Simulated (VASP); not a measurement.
# ThGe (I4mm) in VASP: single point with PBEsol

Aim: the single point of ThGe with PBEsol.

Program: VASP 6.6.1. These are calculated values, not measurements. Logs are shortened: lines on timing, memory, paths and dates and some standing lists are left out, and cuts for length are marked.

## (1) The cell of the first run

Symmetry: I4mm, No. 107, tetragonal system. Conventional cell: a = 4.252 Å, b = 4.252 Å, c = 6.013 Å, α = 90.00°, β = 90.00°, γ = 90.00°. Th (site symmetry 4mm) has 6 Ge at 2.94 to 3.07 Å within 3.9 Å. Ge (site symmetry 4mm) has 6 Th at 2.94 to 3.07 Å within 3.9 Å.

## (2) Single point, PBEsol (atoms displaced along a vibrational mode)

The input, INCAR:

```
  PREC = Accurate
  ENCUT = 520
  EDIFF = 1E-7
  ISMEAR = 0
  SIGMA = 0.15
  LREAL = False
  LASPH = True
  NELM = 100
  ALGO = Normal
  ISIF = 2
  LWAVE = False
  LCHARG = True
  GGA = PS
  LELF = True
  LVHAR = True
  NBANDS = 20
```

The input, KPOINTS:

```
regular mesh
0
Gamma
  14 14 14
```

The input, POSCAR:

```
ThGe
1.0
    0.0000000000      3.0065623140      3.0065623140
    3.0065623140      0.0000000000      3.0065623140
    3.0065623140      3.0065623140      0.0000000000
Th Ge
1 1
Direct
    0.4973035831      0.5026964169      0.5026964169
    0.0086144897     -0.0086144897     -0.0086144897
```

Potentials or basis: VASP PAW PBE potentials, release 64 (Th, Ge_d).

Started as:

```
$ cat potpaw_PBE.64/Th/POTCAR potpaw_PBE.64/Ge_d/POTCAR > POTCAR
$ mpirun -np 1 vasp_std > vasp.out
```

OUTCAR:

```text
PREC = Accurate
   ENCUT = 520
   EDIFF = 1E-7
   ISMEAR = 0
   LREAL = False
   LASPH = True
   NELM = 100
   ISIF = 2
   GGA = PS

 ion  position               nearest neighbor table
   1  0.497  0.503  0.503-   2 2.94   2 3.01   2 3.01   2 3.01   2 3.01   2 3.07
   2  0.009  0.991  0.991-   1 2.94   1 3.01   1 3.01   1 3.01   1 3.01   1 3.07

  LATTYP: Found a face centered cubic cell.
 ALAT       =     6.0131246280

  Lattice vectors:

 A1 = (   0.0000000000,   3.0065623140,   3.0065623140)
 A2 = (   3.0065623140,   0.0000000000,   3.0065623140)
 A3 = (   3.0065623140,   3.0065623140,   0.0000000000)

Analysis of symmetry for initial positions (statically):
=====================================================================
 Subroutine PRICEL returns:
 Original cell was already a primitive cell.

 Routine SETGRP: Setting up the symmetry group for a
 face centered cubic supercell.

 Subroutine GETGRP returns: Found  8 space group operations
 (whereof  8 operations were pure point group operations)
 out of a pool of 48 trial point group operations.

The static configuration has the point symmetry C_4v.

Analysis of symmetry for dynamics (positions and initial velocities):
=====================================================================
 Subroutine PRICEL returns:
 Original cell was already a primitive cell.

 Routine SETGRP: Setting up the symmetry group for a
 face centered cubic supercell.

 Subroutine GETGRP returns: Found  8 space group operations
 (whereof  8 operations were pure point group operations)
 out of a pool of 48 trial point group operations.

The dynamic configuration has the point symmetry C_4v.

 Subroutine INISYM returns: Found  8 space group operations
 (whereof  8 operations are pure point group operations),
 and found     1 'primitive' translations

----------------------------------------------------------------------------------------

                                     Primitive cell

  volume of cell :      54.3551

  direct lattice vectors                    reciprocal lattice vectors
     0.000000000  3.006562314  3.006562314    -0.166302889  0.166302889  0.166302889
     3.006562314  0.000000000  3.006562314     0.166302889 -0.166302889  0.166302889
     3.006562314  3.006562314  0.000000000     0.166302889  0.166302889 -0.166302889

  length of vectors
     4.251921201  4.251921201  4.251921201     0.288045054  0.288045054  0.288045054

  position of ions in fractional coordinates (direct lattice)
[... 71 lines left out ...]
   ISTART =      0    job   : 0-new  1-cont  2-samecut
   ICHARG =      2    charge: 1-file 2-atom 10-const
   ISPIN  =      1    spin polarized calculation?
   LNONCOLLINEAR =      F non collinear calculations
   LSORBIT =      F    spin-orbit coupling
   LASPH  =      T    aspherical Exc in radial PAW
   ENCUT  =  520.0 eV  38.22 Ry    6.18 a.u.   7.91  7.91  7.91*2*pi/ulx,y,z
   NELM   =    100;   NELMIN=  2; NELMDL= -5     # of ELM steps
   EDIFF  = 0.1E-06   stopping-criterion for ELM
   LREAL  =      F    real-space projection
   EDIFFG = 0.1E-05   stopping-criterion for IOM
   NSW    =      0    number of steps for IOM
   IBRION =     -1    ionic relax: 0-MD 1-quasi-New 2-CG
   NFREE  =      0    steps in history (QN), initial steepest desc. (CG)
   ISIF   =      2    stress and relaxation
   ISYM   =      2    0-nonsym 1-usesym 2-fastsym
   POTIM  = 0.5000    time-step for ionic-motion
   TEBEG  =    0.0;   TEEND  =   0.0 temperature during run
   PSTRESS=    0.0 pullay stress
   NELECT =      26.0000    total number of electrons
   NUPDOWN=      -1.0000    fix difference up-down
   EMIN   =  10.00;   EMAX   =-10.00  energy-range for DOS
   EFERMI =   0.00;   METHOD = LEGACY
   ISMEAR =     0;   SIGMA  =   0.15  broadening in eV -4-tet -1-fermi 0-gaus
   EFERMI_NEDOS =   21; number of points for ismear=-14 and -15
   IALGO  =     38    algorithm
   IMIX   =      4    mixing-type and parameters
     AMIX     =   0.40;   BMIX     =  1.00
     AMIX_MAG =   1.60;   BMIX_MAG =  1.00
  volume/ion in A,a.u.               =      27.18       183.40
  Fermi-wavevector in a.u.,A,eV,Ry     =   1.280322  2.419457 22.302988  1.639223
  Thomas-Fermi vector in A             =   2.412756
   LORBIT       =      0    0 simple, 1 ext, 2 COOP (PROOUT), +10 PAW based schemes
   GGA     = PS    functional components
   LHFCALC =     F    Hartree Fock is set to
   AEXX    =    0.0000 exact exchange contribution
   IVDW    =     0    specifies the selected vdW correction
   LEPSILON=     F    determine dielectric tensor
   LRPA    =     F    only Hartree local field effects (RPA)
 non-spin polarized calculation
 Gauss-broadening in eV      SIGMA  =   0.15
  energy-cutoff  :      520.00
  volume of cell :       54.36
 maximum number of plane-waves:      1476
   NGX = 15   NGY = 15   NGZ = 15

 number of electron      25.9999989 magnetization

 Free energy of the ion-electron system (eV)
  ---------------------------------------------------
  ext. energy  EPLUGINS =         0.00000000
  ---------------------------------------------------
  free energy    TOTEN  =       -14.57789080 eV

  energy without entropy =      -14.57029919  energy(sigma->0) =      -14.57409499

 E-fermi :   6.0576     XC(G=0): -10.7537

 val. band max:        6.0550023243   @ k =   0.0714   0.0714   0.0000
 cond. band min:       6.0626739309   @ k =   0.0000   0.2857   0.2143
 fundamental gap:      0.0076716066
 Fermi energy:         6.0575848524

 k-point     1 :       0.0000    0.0000    0.0000
  band No.  band energies     occupation
      1     -33.3660      2.00000
      2     -17.1863      2.00000
      3     -17.1849      2.00000
      4     -17.1532      2.00000
      5     -17.1532      2.00000
      6     -17.1527      2.00000
[... 541 lines left out ...]
     19       8.9091      0.00000
     20       9.0361      0.00000

 [... further k-points ...]
[... 5 lines left out ...]
  --------------------------------------------------------------------------------------
  -------------------------------------------------------------------------------------
  Total        0.1659572     -0.0127619     -0.0127619      0.0000000      0.0000000      0.0000000
  in kB        4.8917708     -0.3761706     -0.3761706      0.0000000      0.0000000      0.0000000
  external PRESSURE =       1.3798098 kB  Pullay stress =       0.0000000 kB

 VOLUME and BASIS-vectors are now :
 -----------------------------------------------------------------------------
  energy-cutoff  :      520.00
  volume of cell :       54.36
      direct lattice vectors                 reciprocal lattice vectors
     0.000000000  3.006562314  3.006562314    -0.166302889  0.166302889  0.166302889
     3.006562314  0.000000000  3.006562314     0.166302889 -0.166302889  0.166302889
     3.006562314  3.006562314  0.000000000     0.166302889  0.166302889 -0.166302889

 POSITION                                       TOTAL-FORCE (eV/Angst)
 -----------------------------------------------------------------------------------
      3.02278      3.00656      3.00656        -0.363728      0.000000      0.000000
      5.96132      3.00656      3.00656         0.363728      0.000000      0.000000
 -----------------------------------------------------------------------------------
    total drift:                               -0.000312     -0.000001     -0.000001

  FREE ENERGIE OF THE ION-ELECTRON SYSTEM (eV)
  ---------------------------------------------------
  free  energy   TOTEN  =       -14.5778908012 eV

  energy  without entropy=      -14.5702991876  energy(sigma->0) =      -14.57409499
```

stdout:

```text
POSCAR found type information on POSCAR ThGe
 POSCAR found :  2 types and       2 ions
 scaLAPACK will be used
 -----------------------------------------------------------------------------
|                                                                             |
|                                                                             |
|     You enforced a specific xc type in the INCAR file but a different       |
|     I HOPE YOU KNOW WHAT YOU ARE DOING!                                     |
|                                                                             |
 -----------------------------------------------------------------------------

 LDA part: xc-table for (Slater+PW92), standard interpolation
 POSCAR, INCAR and KPOINTS ok, starting setup
 FFT: planning ... GRIDC
 FFT: planning ... GRID_SOFT
 FFT: planning ... GRID
 WAVECAR not read
 entering main loop
```

It took 3.2 min on 1 thread of Intel Xeon Platinum 8488C (Sapphire Rapids), shared host; peak memory 0.42 GiB.

What came out:

```
Free energy            : -14.5779 eV
Pressure               : 0.1 GPa
Largest force          : 0.364 eV/Å
Band gap on the k mesh : zero (bands 13 and 14 overlap by 0.34 eV)
```

Forces on the atoms (eV/Å):
```
Th  -0.364  0.000  0.000
Ge   0.364  0.000  0.000
```

Caveat: the cell differs from its parent crystal (atoms displaced along a vibrational mode); the PAW data sets were made with another functional, which shifts forces and pressure a little; spin-orbit coupling is left out, which moves the levels of the heavy elements.
